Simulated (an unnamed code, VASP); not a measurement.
# Cross-check of BaZrO3 between VASP and the unnamed code

One calculation is typed for both programs; each brings its own data sets and cutoff. How far apart do they land? The cell comes out of the VASP series on this material, whose earlier steps may have relaxed, scaled or displaced it; both programs get it as it stands.

Main program and level: unnamed code; plane waves, with VASP 6.6.1 beside it; relaxation of cell and atoms at PBE.

## (1) The structure

Symmetry: Pm-3m, No. 221, cubic system. Conventional cell: a = 4.236 Å, b = 4.236 Å, c = 4.236 Å, α = 90.00°, β = 90.00°, γ = 90.00°. Nearest to Ba lie 12 O at 3.00 Å. Nearest to Zr lie 6 O at 2.12 Å. Nearest to O lie 2 Zr at 2.12 Å and 4 Ba at 3.00 Å. Farther neighbours and most contacts between anions are not listed.

Coordinates:

```cif
data_structure
_symmetry_space_group_name_H-M 'Pm-3m'
_symmetry_Int_Tables_number 221
_cell_length_a 4.2358
_cell_length_b 4.2358
_cell_length_c 4.2358
_cell_angle_alpha 90.000
_cell_angle_beta 90.000
_cell_angle_gamma 90.000
_cell_volume 76.00
loop_
_atom_site_label
_atom_site_type_symbol
_atom_site_symmetry_multiplicity
_atom_site_Wyckoff_symbol
_atom_site_fract_x
_atom_site_fract_y
_atom_site_fract_z
_atom_site_occupancy
Ba1 Ba 1 a 0.00000 0.00000 0.00000 1
Zr1 Zr 1 b 0.50000 0.50000 0.50000 1
O1 O 3 c 0.50000 0.50000 0.00000 1
```

## (2) VASP: relaxation of cell and atoms, PBE

The relaxed volume is the usual yardstick between codes: its relative difference is about their pressure difference at one cell divided by the bulk modulus.

Lines of VASP's logs that name or quote its potential files are left out.

Contents of INCAR:

```
SYSTEM = BaZrO3
PREC = Accurate
ENCUT = 520
EDIFF = 1E-07
NELM = 100
ISMEAR = 0
SIGMA = 0.03
LREAL = .FALSE.
ALGO = Normal
GGA = PE
NBANDS = 26
LORBIT = 11
LWAVE = .FALSE.
LCHARG = .FALSE.
KPAR = 4
IBRION = 2
NSW = 50
ISIF = 3
EDIFFG = -0.002
```

Contents of POSCAR:

```
BaZrO3
1.0
    4.2358133450      0.0000000000      0.0000000000
    0.0000000000      4.2358133450      0.0000000000
    0.0000000000      0.0000000000      4.2358133450
Ba Zr O
1 1 3
Direct
    0.0000000000      0.0000000000      0.0000000000
    0.5000000000      0.5000000000      0.5000000000
    0.5000000000      0.5000000000      0.0000000000
    0.5000000000      0.0000000000      0.5000000000
    0.0000000000      0.5000000000      0.5000000000
```

Contents of KPOINTS:

```
Automatic mesh
0
Gamma
6 6 6
0 0 0
```

The projector-augmented-wave data sets are Ba_sv, Zr_sv and O (PBE family, release 64).

The run is started by

```sh
> mpirun -np 4 vasp_std
```

Numbers of over 12 decimals in the logs are rounded to 6 here.

The log of the run:

```text
[banner, memory and clock lines left out]
running    4 mpi-ranks, on    1 nodes
 distrk:  each k-point on    1 cores,    4 groups
 distr:  one band on    1 cores,    1 groups

 POSCAR found type information on POSCAR BaZrO
 POSCAR found :  3 types and       5 ions
 LDA part: xc-table for (Slater+PW92), standard interpolation
 POSCAR, INCAR and KPOINTS ok, starting setup
 FFT: planning ... GRIDC
 FFT: planning ... GRID_SOFT
 FFT: planning ... GRID
 WAVECAR not read
 entering main loop
       N       E                     dE             d eps       ncg     rms          rms(c)
DAV:   1     0.322031545362E+03    0.32203E+03   -0.22150E+04  1040   0.151E+03
DAV:   2    -0.276743284264E+02   -0.34971E+03   -0.34142E+03  1294   0.367E+02
DAV:   3    -0.488799985892E+02   -0.21206E+02   -0.21145E+02  1688   0.877E+01
DAV:   4    -0.493797584796E+02   -0.49976E+00   -0.49921E+00  1440   0.112E+01
DAV:   5    -0.493909953422E+02   -0.11237E-01   -0.11236E-01  1498   0.121E+00    0.272E+01
DAV:   6    -0.418298466422E+02    0.75611E+01   -0.42932E+01  1270   0.408E+01    0.119E+01
DAV:   7    -0.417480428429E+02    0.81804E-01   -0.31553E+00  1462   0.997E+00    0.733E+00
DAV:   8    -0.417265990027E+02    0.21444E-01   -0.37392E-01  1252   0.485E+00    0.731E-01
DAV:   9    -0.417233903283E+02    0.32087E-02   -0.58188E-02  1482   0.143E+00    0.518E-01
DAV:  10    -0.417254903902E+02   -0.21001E-02   -0.16667E-02  1410   0.111E+00    0.276E-01
DAV:  11    -0.417250120624E+02    0.47833E-03   -0.24625E-03  1312   0.422E-01    0.390E-02
DAV:  12    -0.417250739777E+02   -0.61915E-04   -0.19114E-04  1256   0.101E-01    0.353E-02
DAV:  13    -0.417250719529E+02    0.20248E-05   -0.26916E-05  1554   0.346E-02    0.551E-03
DAV:  14    -0.417250724656E+02   -0.51269E-06   -0.30209E-06  1210   0.139E-02    0.185E-03
DAV:  15    -0.417250724218E+02    0.43820E-07   -0.25102E-07  1190   0.374E-03
   1 F= -.41725072E+02 E0= -.41725072E+02  d E =-.417251E+02
 curvature:   0.00 expect dE= 0.000E+00 dE for cont linesearch  0.000E+00
 trial: gam= 0.00000 g(F)=  0.000E+00 g(S)=  0.354E-05 ort = 0.000E+00 (trialstep = 0.100E+01)
 search vector abs. value=  0.354E-05
 bond charge predicted
       N       E                     dE             d eps       ncg     rms          rms(c)
DAV:   1    -0.417250971064E+02   -0.24641E-04   -0.75763E-04  1114   0.219E-01    0.504E-02
DAV:   2    -0.417250773700E+02    0.19736E-04   -0.91991E-05  1150   0.592E-02    0.186E-02
DAV:   3    -0.417250735728E+02    0.37972E-05   -0.11932E-05  1384   0.259E-02    0.496E-03
DAV:   4    -0.417250729875E+02    0.58532E-06   -0.39069E-06  1614   0.986E-03    0.395E-03
DAV:   5    -0.417250727154E+02    0.27211E-06   -0.13360E-07   842   0.237E-03    0.200E-03
DAV:   6    -0.417250722153E+02    0.50011E-06   -0.30453E-07  1062   0.264E-03    0.409E-04
DAV:   7    -0.417250721544E+02    0.60909E-07   -0.22870E-08   574   0.965E-04
   2 F= -.41725072E+02 E0= -.41725072E+02  d E =0.267372E-06
 trial-energy change:    0.000000  1 .order    0.000000   -0.000004    0.000004
 step:   0.4851(harm=  0.4851)  dis= 0.00000  next Energy=   -41.725073 (dE=-0.858E-06)
 bond charge predicted
       N       E                     dE             d eps       ncg     rms          rms(c)
DAV:   1    -0.417250794866E+02   -0.72713E-05   -0.20197E-04  1110   0.113E-01    0.260E-02
DAV:   2    -0.417250737510E+02    0.57356E-05   -0.24504E-05  1170   0.305E-02    0.959E-03
DAV:   3    -0.417250724548E+02    0.12962E-05   -0.32224E-06  1366   0.133E-02    0.257E-03
DAV:   4    -0.417250725084E+02   -0.53660E-07   -0.10574E-06  1522   0.511E-03    0.203E-03
DAV:   5    -0.417250727453E+02   -0.23687E-06   -0.31747E-08   616   0.124E-03    0.104E-03
DAV:   6    -0.417250730816E+02   -0.33628E-06   -0.67979E-08   608   0.143E-03    0.170E-04
DAV:   7    -0.417250731215E+02   -0.39950E-07   -0.24186E-08   574   0.866E-04
   3 F= -.41725073E+02 E0= -.41725073E+02  d E =-.699773E-06
 curvature:  -0.24 expect dE=-0.557E-08 dE for cont linesearch -0.557E-08
 trial: gam= 0.00000 g(F)=  0.271E-64 g(S)=  0.230E-07 ort =-0.285E-06 (trialstep = 0.897E+00)
 search vector abs. value=  0.231E-07
 reached required accuracy - stopping structural energy minimisation
```

OUTCAR, selected parts (step 2):

```text
ion  position               nearest neighbor table
   1  0.000  0.000  0.000-   3 3.00   4 3.00   5 3.00   4 3.00   5 3.00   3 3.00   5 3.00   5 3.00
                             3 3.00   4 3.00   4 3.00   3 3.00   2 3.67   2 3.67   2 3.67   2 3.67
   2  0.500  0.500  0.500-   3 2.12   4 2.12   5 2.12   3 2.12   4 2.12   5 2.12   1 3.67   1 3.67
                             1 3.67   1 3.67   1 3.67   1 3.67   1 3.67   1 3.67
   3  0.500  0.500  0.000-   2 2.12   2 2.12   1 3.00   1 3.00   1 3.00   1 3.00
   4  0.500  0.000  0.500-   2 2.12   2 2.12   1 3.00   1 3.00   1 3.00   1 3.00
   5  0.000  0.500  0.500-   2 2.12   2 2.12   1 3.00   1 3.00   1 3.00   1 3.00

  LATTYP: Found a simple cubic cell.
 ALAT       =     4.2358133450

 Subroutine GETGRP returns: Found 48 space group operations
 (whereof 48 operations were pure point group operations)

The static configuration has the point symmetry O_h .

 Found     20 irreducible k-points:

   k-points           NKPTS =     20   k-points in BZ     NKDIM =     20   number of bands    NBANDS=     26

   dimension x,y,z NGX =    32 NGY =   32 NGZ =   32
   dimension x,y,z NGXF=    64 NGYF=   64 NGZF=   64

   ENCUT  =  520.0 eV  38.22 Ry    6.18 a.u.   7.88  7.88  7.88*2*pi/ulx,y,z

   NELECT =      40.0000    total number of electrons

 k-points in reciprocal lattice and weights: Automatic mesh
   0.00000000  0.00000000  0.00000000       0.005
   0.16666667  0.00000000  0.00000000       0.028
   0.33333333  0.00000000  0.00000000       0.028
   0.50000000  0.00000000  0.00000000       0.014
   0.16666667  0.16666667  0.00000000       0.056
   0.33333333  0.16666667  0.00000000       0.111
   0.50000000  0.16666667  0.00000000       0.056
   0.33333333  0.33333333  0.00000000       0.056
   0.50000000  0.33333333  0.00000000       0.056
[...]
0.50000000  0.50000000  0.33333333       0.028
   0.50000000  0.50000000  0.50000000       0.005

 average (electrostatic) potential at core
       1 -33.9326       2 -78.5960       3 -69.5650       4 -69.5650       5 -69.5650

 E-fermi :   3.8183

 k-point     1 :       0.0000    0.0000    0.0000
  band No.  band energies     occupation
    ...
     16       2.6250      2.00000
     17       2.6250      2.00000
     18       3.3088      2.00000
     19       3.3088      2.00000
     20       3.3088      2.00000
     21       6.6830      0.00000
     22       6.6830      0.00000
     23       6.6830      0.00000
     24       8.1774      0.00000
     25       8.1774      0.00000
    ...

 k-point     2 :       0.1667    0.0000    0.0000
  band No.  band energies     occupation
    ...
     16       2.3860      2.00000
     17       2.4378      2.00000
     18       2.6940      2.00000
     19       3.2212      2.00000
     20       3.2212      2.00000
     21       6.7739      0.00000
     22       7.2610      0.00000
     23       7.2610      0.00000
     24       8.5884      0.00000
     25       8.6086      0.00000
    ...

 k-point     3 :       0.3333    0.0000    0.0000
  band No.  band energies     occupation
    ...
     16       2.0161      2.00000
     17       2.0290      2.00000
     18       2.1114      2.00000
     19       3.1098      2.00000
     20       3.1098      2.00000
     21       6.9796      0.00000
     22       8.4141      0.00000
     23       8.4141      0.00000
     24       9.4260      0.00000
     25       9.5526      0.00000
    ...

  Total       -0.0008905     -0.0008905     -0.0008905      0.0000000      0.0000000     -0.0000000
  in kB       -0.0187709     -0.0187709     -0.0187709      0.0000000      0.0000000     -0.0000000
  external PRESSURE =      -0.0187709 kB  Pullay stress =       0.0000000 kB

  energy-cutoff  :      520.00
  volume of cell :       76.01
      direct lattice vectors                 reciprocal lattice vectors
     4.236032518  0.000000000 -0.000000000     0.236069954  0.000000000 -0.000000000
    -0.000000000  4.236032518 -0.000000000    -0.000000000  0.236069954  0.000000000
     0.000000000  0.000000000  4.236032518     0.000000000  0.000000000  0.236069954

 POSITION                                       TOTAL-FORCE (eV/Angst)
 -----------------------------------------------------------------------------------
      0.00000      0.00000      0.00000        -0.000000      0.000000      0.000000
      2.11802      2.11802      2.11802         0.000000      0.000000      0.000000
      2.11802      2.11802     -0.00000        -0.000000      0.000000      0.000000
      2.11802      0.00000      2.11802        -0.000000      0.000000      0.000000
      0.00000      2.11802      2.11802         0.000000      0.000000      0.000000
 -----------------------------------------------------------------------------------
    total drift:                                0.000000     -0.000000     -0.000000

  FREE ENERGIE OF THE ION-ELECTRON SYSTEM (eV)
  ---------------------------------------------------
  free  energy   TOTEN  =       -41.7250731215 eV

  energy  without entropy=      -41.7250731215  energy(sigma->0) =      -41.72507312

 reached required accuracy - stopping structural energy minimisation

 total charge
# of ion       s       p       d       tot
------------------------------------------
    1        2.000   5.631   0.254   7.885
    2        2.192   6.075   1.389   9.656
    3        1.560   3.471   0.000   5.031
    4        1.560   3.471   0.000   5.031
    5        1.560   3.471   0.000   5.031
--------------------------------------------------
tot          8.872  22.120   1.644  32.635

[... 3 further parts left out ...]
```

## (3) the unnamed code: relaxation of cell and atoms, PBE

The unnamed code runs on its default PAW (the set named soft_2) files.

The same cell, functional, mesh and smearing now go to the unnamed code, which takes its cutoff from its data sets.

Contents of input.yaml:

```yaml
crystal:
  lattice:
    - [4.235813345, 0.0, 0.0]
    - [0.0, 4.235813345, 0.0]
    - [0.0, 0.0, 4.235813345]
  atoms:
    - { symbol: Ba, position: [0.0, 0.0, 0.0] }
    - { symbol: Zr, position: [0.5, 0.5, 0.5] }
    - { symbol: O, position: [0.5, 0.5, 0.0] }
    - { symbol: O, position: [0.5, 0.0, 0.5] }
    - { symbol: O, position: [0.0, 0.5, 0.5] }
hamiltonian:
  xc: pbe
  pseudopotentials: { kind: paw }
kpoints:
  mp_grid: { grid: [6, 6, 6] }
scf:
  occupations: { method: gaussian, width: 0.03 }
relax:
  f_tol: 0.01
  max_steps: 60
  cell: { stress_tol: 0.05 }
output:
  forces: true
  stress: true
```

The run is started by

```sh
> dft run input.yaml --threads 4 --pin off --max-ram 9216MiB --backend cpu --events-out ev --progress --plain --runs-dir out
```

The log of the run:

```text
Engine: dft, aarch64-unknown-linux-gnu
Pseudopotentials: kind: paw
Pseudopotential: Ba, paw, valence charge 10, recommended cutoff 420 eV (normal), Ba.paw
Pseudopotential: Zr, paw, valence charge 12, recommended cutoff 420 eV (normal), Zr.paw
Pseudopotential: O, paw, valence charge 6, recommended cutoff 420 eV (normal), O.paw
Functional definition: PBE
  parameter kappa = 0.804
  parameter beta = 0.066725
  exchange = pbe_x(kappa = kappa, mu = beta*pi^2/3)
  correlation = pbe_c(beta = beta)
Crystal: 5 atoms, lattice volume = 75.999 Å³
Basis set: ecut = 420 eV, 1503 PW (Γ), exchange–correlation on 60×60×60 points (8 copies of the dense FFT grid, shifted against one another)
Bands: 25, of which v1, the nominal top of the filled ones, is band 20 counted from 1 (19 counted from 0)
Symmetry: 48 space group operations
Space group: Pm-3m (ITA 221), of the structure as read, at distance tolerance 4.2e-5 Å
k-points: 20 of 216
Non-local potential: Ba, projectors of the file, l = 0: 3, l = 1: 2, l = 2: 2, l = 3: 2
Non-local potential: Zr, projectors of the file, l = 0: 3, l = 1: 2, l = 2: 2, l = 3: 2
Non-local potential: O, projectors of the file, l = 0: 2, l = 1: 2, l = 2: 1
PAW form: soft (Blöchl's): semilocal exchange-correlation on the pseudo side does not see the compensation charge
PAW one-centre angular grid: Ba, 194 points (default); XC on 64 Gauss nodes
PAW one-centre angular grid: Zr, 590 points (default); XC on 64 Gauss nodes
PAW one-centre angular grid: O, 110 points (default); XC on 64 Gauss nodes
Initial density: superposition of atomic densities (neutral atoms: chi_scale 0, normalization atom), corrected by the library's trained network
Initial wavefunctions: pseudopotential atomic-orbital guess
Functional: x = pbe(κ = 0.804, μ = 0.219515), c = pbe(β = 0.066725)
SCF iter   1: F=—  HF=-11844.692903 eV  |F-HF|=—  |Δ(HF+E_count)|=         —  Δρ=7.55e-4  dr2=1.67e-4  ethr=1.77e-3  ⟨swp⟩=7.7  Hψ=2709  notcnv=0
preconditioner: auto → Resta (q_TF=auto, 2.452 Å⁻¹)  ε∞=3.7  [insulator: Δε(μ)=3.154 eV  Ē_g=16.001 eV  σ=0.030 eV  W_gap=1.00  n_scr=18 (ndim 8)  ℏωp=26.3 eV  f_vac=0.000  D(μ)=0.00/eV (n_scr^D=0)  ε∞_Penn≈3.7]
SCF iter   2: F=—  HF=-11844.692987 eV  |F-HF|=—  |Δ(HF+E_count)|=   8.32e-5  Δρ=4.21e-4  dr2=6.55e-5  ethr=4.16e-7  ⟨swp⟩=2.9  Hψ=1089  notcnv=0  defer=3
SCF iter   3: F=—  HF=-11844.693070 eV  |F-HF|=—  |Δ(HF+E_count)|=   8.34e-5  Δρ=3.26e-4  dr2=5.87e-5  ethr=1.64e-7  ⟨swp⟩=2.0  Hψ=780  notcnv=0  defer=6
SCF iter   4: F=—  HF=-11844.693059 eV  |F-HF|=—  |Δ(HF+E_count)|=   1.06e-5  Δρ=8.27e-5  dr2=1.33e-6  ethr=1.47e-7  ⟨swp⟩=2.0  Hψ=720  notcnv=0  defer=6
iter 5 did not close the SCF: its close was put off for the readings that it lacked (scf_convergence_deferred on its scf_iter line)
SCF iter   5: F=-11844.693066 eV  HF=-11844.693066 eV  |F-HF|=5.24e-9  |Δ(HF+E_count)|=   6.13e-6  Δρ=9.32e-6  dr2=4.02e-8  ethr=3.33e-9  ⟨swp⟩=2.2  Hψ=866  notcnv=0  defer=5
SCF iter   6: F=-11844.693066 eV  HF=-11844.693066 eV  |F-HF|=7.31e-10  |Δ(HF+E_count)|=   2.36e-8  Δρ=1.92e-6  dr2=2.88e-9  ethr=1.01e-10  ⟨swp⟩=3.0  Hψ=1806  notcnv=0
SCF 1 converged in 6 iterations: F = -11844.693066 eV  dr2 = 2.88e-9
  greatest PAW one-centre occupation: 0.995 electrons in one spin orbital (limit 2), on the Zr atom at site 1 (counted from 0), in its partial waves of l = 0
relax step   1: F+E_penalty+E_count = -11844.69306562 eV  Δ(F+E_penalty+E_count) = +0.000e0 eV  max|allowed force component| = 2.261e-29 eV/Å  Δτ_max = 0.0000 Å  P = -0.899 GPa  Ω = 75.999 Å³  (6 SCF iters, dr2 threshold 1.00e-7 eV, accepted)
[...]
relax step   2: F+E_penalty+E_count = -11844.69601672 eV  Δ(F+E_penalty+E_count) = -2.951e-3 eV  max|allowed force component| = 9.703e-30 eV/Å  Δτ_max = 0.0000 Å  P = +0.499 GPa  Ω = 75.312 Å³  energy of the carried Pulay correction = +2.068e-3 eV  (5 SCF iters, dr2 threshold 5.00e-7 eV, accepted)
[...]
relax step   3: F+E_penalty+E_count = -11844.69565601 eV  Δ(F+E_penalty+E_count) = +3.607e-4 eV  max|allowed force component| = 1.199e-29 eV/Å  Δτ_max = 0.0000 Å  P = -0.005 GPa  Ω = 75.556 Å³  energy of the carried Pulay correction = +1.333e-3 eV  (4 SCF iters, dr2 threshold 5.00e-7 eV, accepted)
[...]
relax step   4: F+E_penalty+E_count = -11844.69445431 eV  Δ(F+E_penalty+E_count) = +1.202e-3 eV  max|allowed force component| = 7.231e-30 eV/Å  Δτ_max = 0.0000 Å  P = -0.036 GPa  Ω = 75.556 Å³  stress off target by 3.55e-2 GPa  SCF on the basis re-selected at this cell (its energy is not comparable with the rows above)  (6 SCF iters)
basis re-selected at this cell: Δ(F+E_penalty+E_count) = +1.202e-3 eV, ΔP = -0.031 GPa vs the last step (what re-selecting the basis moved, of the pressure what is left beyond the Pulay correction that the steps carried, after the strain that the cell walked since its last selection, with what the two solves' SCF thresholds leave and, on support functions, any second-order correction that the steps lacked; it is no m [...]
SCF converged after 6 iterations
Free energy (F): -11844.694454 eV
Harris-Foulkes:  -11844.694454 eV  (|F-HF|=5.46e-12)
Internal energy: -11844.694454 eV  (E = F + TS)
E sigma→0 (E₀):  -11844.694454 eV
Fermi energy:    11.085390 eV
--- Per-component energies (eV) ---
  E_band       = -105.529261
  E_kinetic    = 1030.769866
  E_local      = -1969.264123  (includes V_loc(G=0)·N_el)
  E_nonlocal   = 275.794576
  E_hartree    = 696.220811
  E_xc         = -555.420954
  E_vxc        = -614.582095  (∫ρ·V_xc dr)
  E_paw        = -8652.098897  (= ΣΔE_a)
  E_vpaw       = -220.696541  (= ΣTr[D̂ρ^β])
  E_aug_tail   = 0.007393  (compensation charges beyond the density's cutoff)
  E_ewald      = -2670.703125
  E_smearing   = -0.000000  (= −TS)
  E_closure    = -0.000000  (closes the sum)
  Σ components = -11844.694454   (vs F -11844.694454, Δ=0.00e0)
--- Forces (eV/Å), atoms counted from 1 ---
  atom   1  Ba    -0.00000000     0.00000000    -0.00000000
  atom   2  Zr    -0.00000000    -0.00000000     0.00000000
  atom   3  O      0.00000000    -0.00000000     0.00000000
  atom   4  O     -0.00000000     0.00000000    -0.00000000
  atom   5  O      0.00000000    -0.00000000    -0.00000000
  max |Σ_I F_I| component: 9.07e-30 eV/Å
--- Stress (GPa, compression-positive) ---
       -0.035540      -0.000000      -0.000000
        0.000000      -0.035540       0.000000
       -0.000000       0.000000      -0.035540
  P = ⅓ Tr σ = -0.0355 GPa (-0.355 kbar)
--- Relaxed structure (3 steps of the walk, 3 accepted, 1 SCFs on fresh bases) ---
  F+E_penalty+E_count = -11844.69445431 eV   max|allowed force component| = 7.231e-30 eV/Å   (the final SCF, on the basis selected at the relaxed cell)
  cell:  # Å, volume = 75.5556 Å³
    - [4.227552, 0, 0]
    - [0, 4.227552, 0.0]
    - [0, 0.0, 4.227552]
  atoms:
    - { symbol: Ba, position: [0, 0, 0] }
    - { symbol: Zr, position: [0.5, 0.5, 0.5] }
    - { symbol: O, position: [0.5, 0.5, 0] }
    - { symbol: O, position: [0.5, 0, 0.5] }
    - { symbol: O, position: [0, 0.5, 0.5] }
```

It took 2.9 s on 4 threads of Arm Neoverse V2, shared host; peak memory 0.41 GiB; 9.4 s of CPU time.

## (4) Side by side

Known differences besides the PAW data sets themselves: both relaxations stop at a tolerance, which leaves soft axes loose, and VASP keeps its plane-wave basis; the cutoff is 420 eV in the unnamed code and 520 eV in VASP; VASP leaves aspherical gradient terms in its spheres out (LASPH is not set), the unnamed code keeps them; the unnamed code adds a Pulay correction to the stress that steers its cell, VASP none. Total energies have different zeros and are not compared.

Compared:

```csv
quantity,unnamed code,VASP,difference
volume (Å³),75.56,76.01,-0.60 %
"edge a after relaxation, in the typed setting (Å)",4.228,4.236,-0.20 %
```

The walks stopped with -0.04 GPa left in the unnamed code and 0.00 GPa in VASP; each walk ends within a tolerance, so the volume difference is uncertain by about these residues over the bulk modulus, most in soft cells.

## (5) Summary of results

| Property | Result |
| --- | --- |
| difference in volume (relaxation of cell and atoms, PBE) | -0.60 % |

The difference in volume is -0.60 % (relaxation of cell and atoms, PBE), within the 1.2 % picked in this series as the mark of a large difference, as far as the stopping tolerances let one tell. How closely two codes agree says nothing of how well the functional describes the real material.

[Lines on the potential files, build, host, timing and source positions are cut from VASP's logs without a mark.]

[Logs are printed without paths, hosts, clocks, repeated set-up lines and the standing remarks that a program may print on its own settings, such as how far it seeks lower states.]

[Hosts, paths, dates, database ids (printed as entryN), source tags and the programs' standing remarks are cut or masked in the printed files.]
